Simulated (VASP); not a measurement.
# CaIr2 (Fd-3m) in VASP: further runs

Runs on CaIr2. Level: PBEsol. Tasks: single point.

Everything below comes from runs of VASP 6.6.1. Logs are shortened: lines on timing, memory, paths and dates and some standing lists are left out, and cuts for length are marked.

## (1) The cell of the first run

Symmetry: Fd-3m, No. 227, cubic system. Conventional cell: a = 7.485 Å, b = 7.485 Å, c = 7.485 Å, α = 90.00°, β = 90.00°, γ = 90.00°. Ca (site symmetry -43m) has 12 Ir at 3.10 Å and 4 Ca at 3.24 Å within 4.1 Å. Ir (site symmetry -3m) has 6 Ir at 2.65 Å and 6 Ca at 3.10 Å within 3.5 Å.

## (2) Single point, PBEsol

Input file INCAR:

```
PREC = Accurate
ENCUT = 520
EDIFF = 1E-6
ISMEAR = 0
SIGMA = 0.1
LREAL = False
LASPH = True
NELM = 80
ALGO = Fast
ISIF = 2
LWAVE = False
LCHARG = False
GGA = PS
NBANDS = 37
```

Input file KPOINTS:

```
regular mesh
0
Gamma
  8 8 8
```

Input file POSCAR:

```
CaIr2
1.0
    0.0000000000      3.7423253438      3.7423253438
    3.7423253438      0.0000000000      3.7423253438
    3.7423253438      3.7423253438      0.0000000000
Ca Ir
2 4
Direct
    0.2500000000      0.2500000000      0.2500000000
    0.0000000000      0.0000000000      0.0000000000
    0.6250000000      0.6250000000      0.6250000000
    0.1250000000      0.6250000000      0.6250000000
    0.6250000000      0.1250000000      0.6250000000
    0.6250000000      0.6250000000      0.1250000000
```

Potentials or basis: VASP PAW PBE potentials, release 64 (Ca_sv, Ir).

Run with:

```console
> cat potpaw_PBE.64/Ca_sv/POTCAR potpaw_PBE.64/Ir/POTCAR > POTCAR
> mpirun -np 1 vasp_std > vasp.out
```

OUTCAR:

```text
PREC = Accurate
   ENCUT = 520
   EDIFF = 1E-6
   ISMEAR = 0
   LREAL = False
   LASPH = True
   NELM = 80
   ISIF = 2
   GGA = PS

 ion  position               nearest neighbor table
   1  0.250  0.250  0.250-   4 3.10   5 3.10   6 3.10   3 3.10   3 3.10   3 3.10   4 3.10   4 3.10
                             6 3.10   5 3.10   5 3.10   6 3.10
   2  0.000  0.000  0.000-   3 3.10   3 3.10   3 3.10   4 3.10   5 3.10   6 3.10   6 3.10   4 3.10
                             5 3.10   5 3.10   4 3.10   6 3.10
   3  0.625  0.625  0.625-   4 2.65   5 2.65   6 2.65   6 2.65   5 2.65   4 2.65   2 3.10   1 3.10
                             2 3.10   1 3.10   2 3.10   1 3.10
   4  0.125  0.625  0.625-   3 2.65   6 2.65   5 2.65   3 2.65   5 2.65   6 2.65   1 3.10   2 3.10
                             1 3.10   2 3.10   1 3.10   2 3.10
   5  0.625  0.125  0.625-   3 2.65   6 2.65   3 2.65   4 2.65   6 2.65   4 2.65   1 3.10   2 3.10
                             2 3.10   1 3.10   2 3.10   1 3.10
   6  0.625  0.625  0.125-   3 2.65   3 2.65   4 2.65   5 2.65   5 2.65   4 2.65   1 3.10   2 3.10
                             2 3.10   1 3.10   2 3.10   1 3.10

  LATTYP: Found a face centered cubic cell.
 ALAT       =     7.4846506876

  Lattice vectors:

 A1 = (   0.0000000000,   3.7423253438,   3.7423253438)
 A2 = (   3.7423253438,   0.0000000000,   3.7423253438)
 A3 = (   3.7423253438,   3.7423253438,   0.0000000000)

Analysis of symmetry for initial positions (statically):
=====================================================================
 Subroutine PRICEL returns:
 Original cell was already a primitive cell.

 Routine SETGRP: Setting up the symmetry group for a
 face centered cubic supercell.

 Subroutine GETGRP returns: Found 48 space group operations
 (whereof 24 operations were pure point group operations)
 out of a pool of 48 trial point group operations.

The static configuration has the point symmetry T_d .
 The point group associated with its full space group is O_h .

Analysis of symmetry for dynamics (positions and initial velocities):
=====================================================================
 Subroutine PRICEL returns:
 Original cell was already a primitive cell.

 Routine SETGRP: Setting up the symmetry group for a
 face centered cubic supercell.

 Subroutine GETGRP returns: Found 48 space group operations
 (whereof 24 operations were pure point group operations)
 out of a pool of 48 trial point group operations.

The dynamic configuration has the point symmetry T_d .
 The point group associated with its full space group is O_h .

 Subroutine INISYM returns: Found 48 space group operations
 (whereof 24 operations are pure point group operations),
 and found     1 'primitive' translations
[... 104 lines left out ...]
   LREAL  =      F    real-space projection
   EDIFFG = 0.1E-04   stopping-criterion for IOM
   NSW    =      0    number of steps for IOM
   IBRION =     -1    ionic relax: 0-MD 1-quasi-New 2-CG
   NFREE  =      0    steps in history (QN), initial steepest desc. (CG)
   ISIF   =      2    stress and relaxation
   ISYM   =      2    0-nonsym 1-usesym 2-fastsym
   POTIM  = 0.5000    time-step for ionic-motion
   TEBEG  =    0.0;   TEEND  =   0.0 temperature during run
   PSTRESS=    0.0 pullay stress
   NELECT =      56.0000    total number of electrons
   NUPDOWN=      -1.0000    fix difference up-down
   EMIN   =  10.00;   EMAX   =-10.00  energy-range for DOS
   EFERMI =   0.00;   METHOD = LEGACY
   ISMEAR =     0;   SIGMA  =   0.10  broadening in eV -4-tet -1-fermi 0-gaus
   EFERMI_NEDOS =   21; number of points for ismear=-14 and -15
   IALGO  =     68    algorithm
   IMIX   =      4    mixing-type and parameters
     AMIX     =   0.40;   BMIX     =  1.00
     AMIX_MAG =   1.60;   BMIX_MAG =  1.00
  volume/ion in A,a.u.               =      17.47       117.90
  Fermi-wavevector in a.u.,A,eV,Ry     =   1.328371  2.510257 24.008416  1.764569
  Thomas-Fermi vector in A             =   2.457613
   LORBIT       =      0    0 simple, 1 ext, 2 COOP (PROOUT), +10 PAW based schemes
   GGA     = PS    functional components
   LHFCALC =     F    Hartree Fock is set to
   AEXX    =    0.0000 exact exchange contribution
   IVDW    =     0    specifies the selected vdW correction
   LEPSILON=     F    determine dielectric tensor
   LRPA    =     F    only Hartree local field effects (RPA)
 non-spin polarized calculation
 RMM-DIIS sequential band-by-band and
 Gauss-broadening in eV      SIGMA  =   0.10
  energy-cutoff  :      520.00
  volume of cell :      104.82
 maximum number of plane-waves:      2840
   NGX = 19   NGY = 19   NGZ = 19

 number of electron      55.9999993 magnetization

 Free energy of the ion-electron system (eV)
  ---------------------------------------------------
  ext. energy  EPLUGINS =         0.00000000
  ---------------------------------------------------
  free energy    TOTEN  =       -46.07748337 eV

  energy without entropy =      -46.04857117  energy(sigma->0) =      -46.06302727

 E-fermi :   6.5393     XC(G=0): -12.1879

 val. band max:        6.5199151855   @ k =  -0.3750   0.3750   0.0000
 cond. band min:       6.5414055278   @ k =   0.5000   0.0000   0.0000
 fundamental gap:      0.0214903423
 Fermi energy:         6.5393173603

 k-point     1 :       0.0000    0.0000    0.0000
  band No.  band energies     occupation
      1     -32.8855      2.00000
      2     -32.7797      2.00000
      3     -14.1684      2.00000
      4     -14.1684      2.00000
      5     -14.1684      2.00000
      6     -13.9106      2.00000
[... 949 lines left out ...]
     36      10.5710      0.00000
     37      11.3361      0.00000

 [... further k-points ...]
[... 5 lines left out ...]
  --------------------------------------------------------------------------------------
  -------------------------------------------------------------------------------------
  Total        0.3045138      0.3045138      0.3045138      0.0000000     -0.0000000      0.0000000
  in kB        4.6543922      4.6543922      4.6543922      0.0000000     -0.0000000      0.0000000
  external PRESSURE =       4.6543922 kB  Pullay stress =       0.0000000 kB

 VOLUME and BASIS-vectors are now :
 -----------------------------------------------------------------------------
  energy-cutoff  :      520.00
  volume of cell :      104.82
      direct lattice vectors                 reciprocal lattice vectors
     0.000000000  3.742325344  3.742325344    -0.133606770  0.133606770  0.133606770
     3.742325344  0.000000000  3.742325344     0.133606770 -0.133606770  0.133606770
     3.742325344  3.742325344  0.000000000     0.133606770  0.133606770 -0.133606770

 POSITION                                       TOTAL-FORCE (eV/Angst)
 -----------------------------------------------------------------------------------
      1.87116      1.87116      1.87116         0.000000      0.000000      0.000000
      0.00000      0.00000      0.00000        -0.000000     -0.000000     -0.000000
      4.67791      4.67791      4.67791        -0.000000      0.000000     -0.000000
      4.67791      2.80674      2.80674        -0.000000      0.000000     -0.000000
      2.80674      4.67791      2.80674        -0.000000      0.000000     -0.000000
      2.80674      2.80674      4.67791        -0.000000      0.000000     -0.000000
 -----------------------------------------------------------------------------------
    total drift:                                0.000000      0.000000      0.000000

  FREE ENERGIE OF THE ION-ELECTRON SYSTEM (eV)
  ---------------------------------------------------
  free  energy   TOTEN  =       -46.0774833719 eV

  energy  without entropy=      -46.0485711721  energy(sigma->0) =      -46.06302727
```

OSZICAR:

```text
N       E                     dE             d eps       ncg     rms          rms(c)
DAV:   1     0.582844515736E+03    0.58284E+03   -0.25850E+04  2146   0.152E+03
DAV:   2    -0.789365263731E+01   -0.59074E+03   -0.57014E+03  2146   0.470E+02
DAV:   3    -0.477242466165E+02   -0.39831E+02   -0.37797E+02  3300   0.112E+02
[... 12 lines left out ...]
RMM:  16    -0.460774736087E+02   -0.93537E-05   -0.96895E-05  3229   0.276E-02    0.155E-03
RMM:  17    -0.460774791779E+02   -0.55691E-05   -0.56944E-05  3024   0.188E-02    0.138E-03
RMM:  18    -0.460774817854E+02   -0.26075E-05   -0.24391E-05  2774   0.133E-02    0.254E-03
RMM:  19    -0.460774829618E+02   -0.11764E-05   -0.12610E-05  2588   0.984E-03    0.205E-03
RMM:  20    -0.460774833719E+02   -0.41005E-06   -0.51794E-06  2371   0.803E-03
   1 F= -.46077483E+02 E0= -.46063027E+02  d E =-.289122E-01
```

stdout:

```text
POSCAR found type information on POSCAR CaIr
 POSCAR found :  2 types and       6 ions
 scaLAPACK will be used
 -----------------------------------------------------------------------------
|                                                                             |
|                                                                             |
|     You enforced a specific xc type in the INCAR file but a different       |
|     I HOPE YOU KNOW WHAT YOU ARE DOING!                                     |
|                                                                             |
 -----------------------------------------------------------------------------

 LDA part: xc-table for (Slater+PW92), standard interpolation
 POSCAR, INCAR and KPOINTS ok, starting setup
 FFT: planning ... GRIDC
 FFT: planning ... GRID_SOFT
 FFT: planning ... GRID
 WAVECAR not read
 entering main loop
WARNING in EDDRMM: call to ZHEGV failed, returncode =   6  3     18
WARNING in EDDRMM: call to ZHEGV failed, returncode =   6  3     20
WARNING in EDDRMM: call to ZHEGV failed, returncode =   6  3      9
```

It took 4 min on 1 thread of Intel Xeon Platinum 8259CL at 2.50GHz (Skylake/Cascade Lake), shared host; peak memory 0.29 GiB.

What came out:

```yaml
Free_energy: -46.0775 eV
Pressure: 0.5 GPa
Band_gap_on_the_k_mesh: zero (bands 28 and 29 overlap by 1.21 eV)
```

Levels at points of the mesh, in eV from the Fermi level:
| k point | band 25 | band 26 | band 27 | band 28 | band 29 | band 30 | band 31 | band 32 |
| --- | --- | --- | --- | --- | --- | --- | --- | --- |
| (0.00, 0.00, 0.00) | -0.16 | -0.16 | 1.03 | 1.03 | 1.03 | 1.12 | 1.12 | 1.36 |
| (0.50, 0.00, 0.00) | -0.44 | -0.44 | -0.37 | 0.00 | 0.00 | 1.88 | 2.48 | 2.48 |
| (0.50, 0.50, 0.00) | -1.87 | -1.87 | -0.34 | -0.34 | -0.18 | -0.18 | 1.76 | 1.76 |

Caveat: the PAW data sets were made with another functional, which shifts forces and pressure a little; spin-orbit coupling is left out, which moves the levels of the heavy elements.

(Continued in part 2 of 2.)
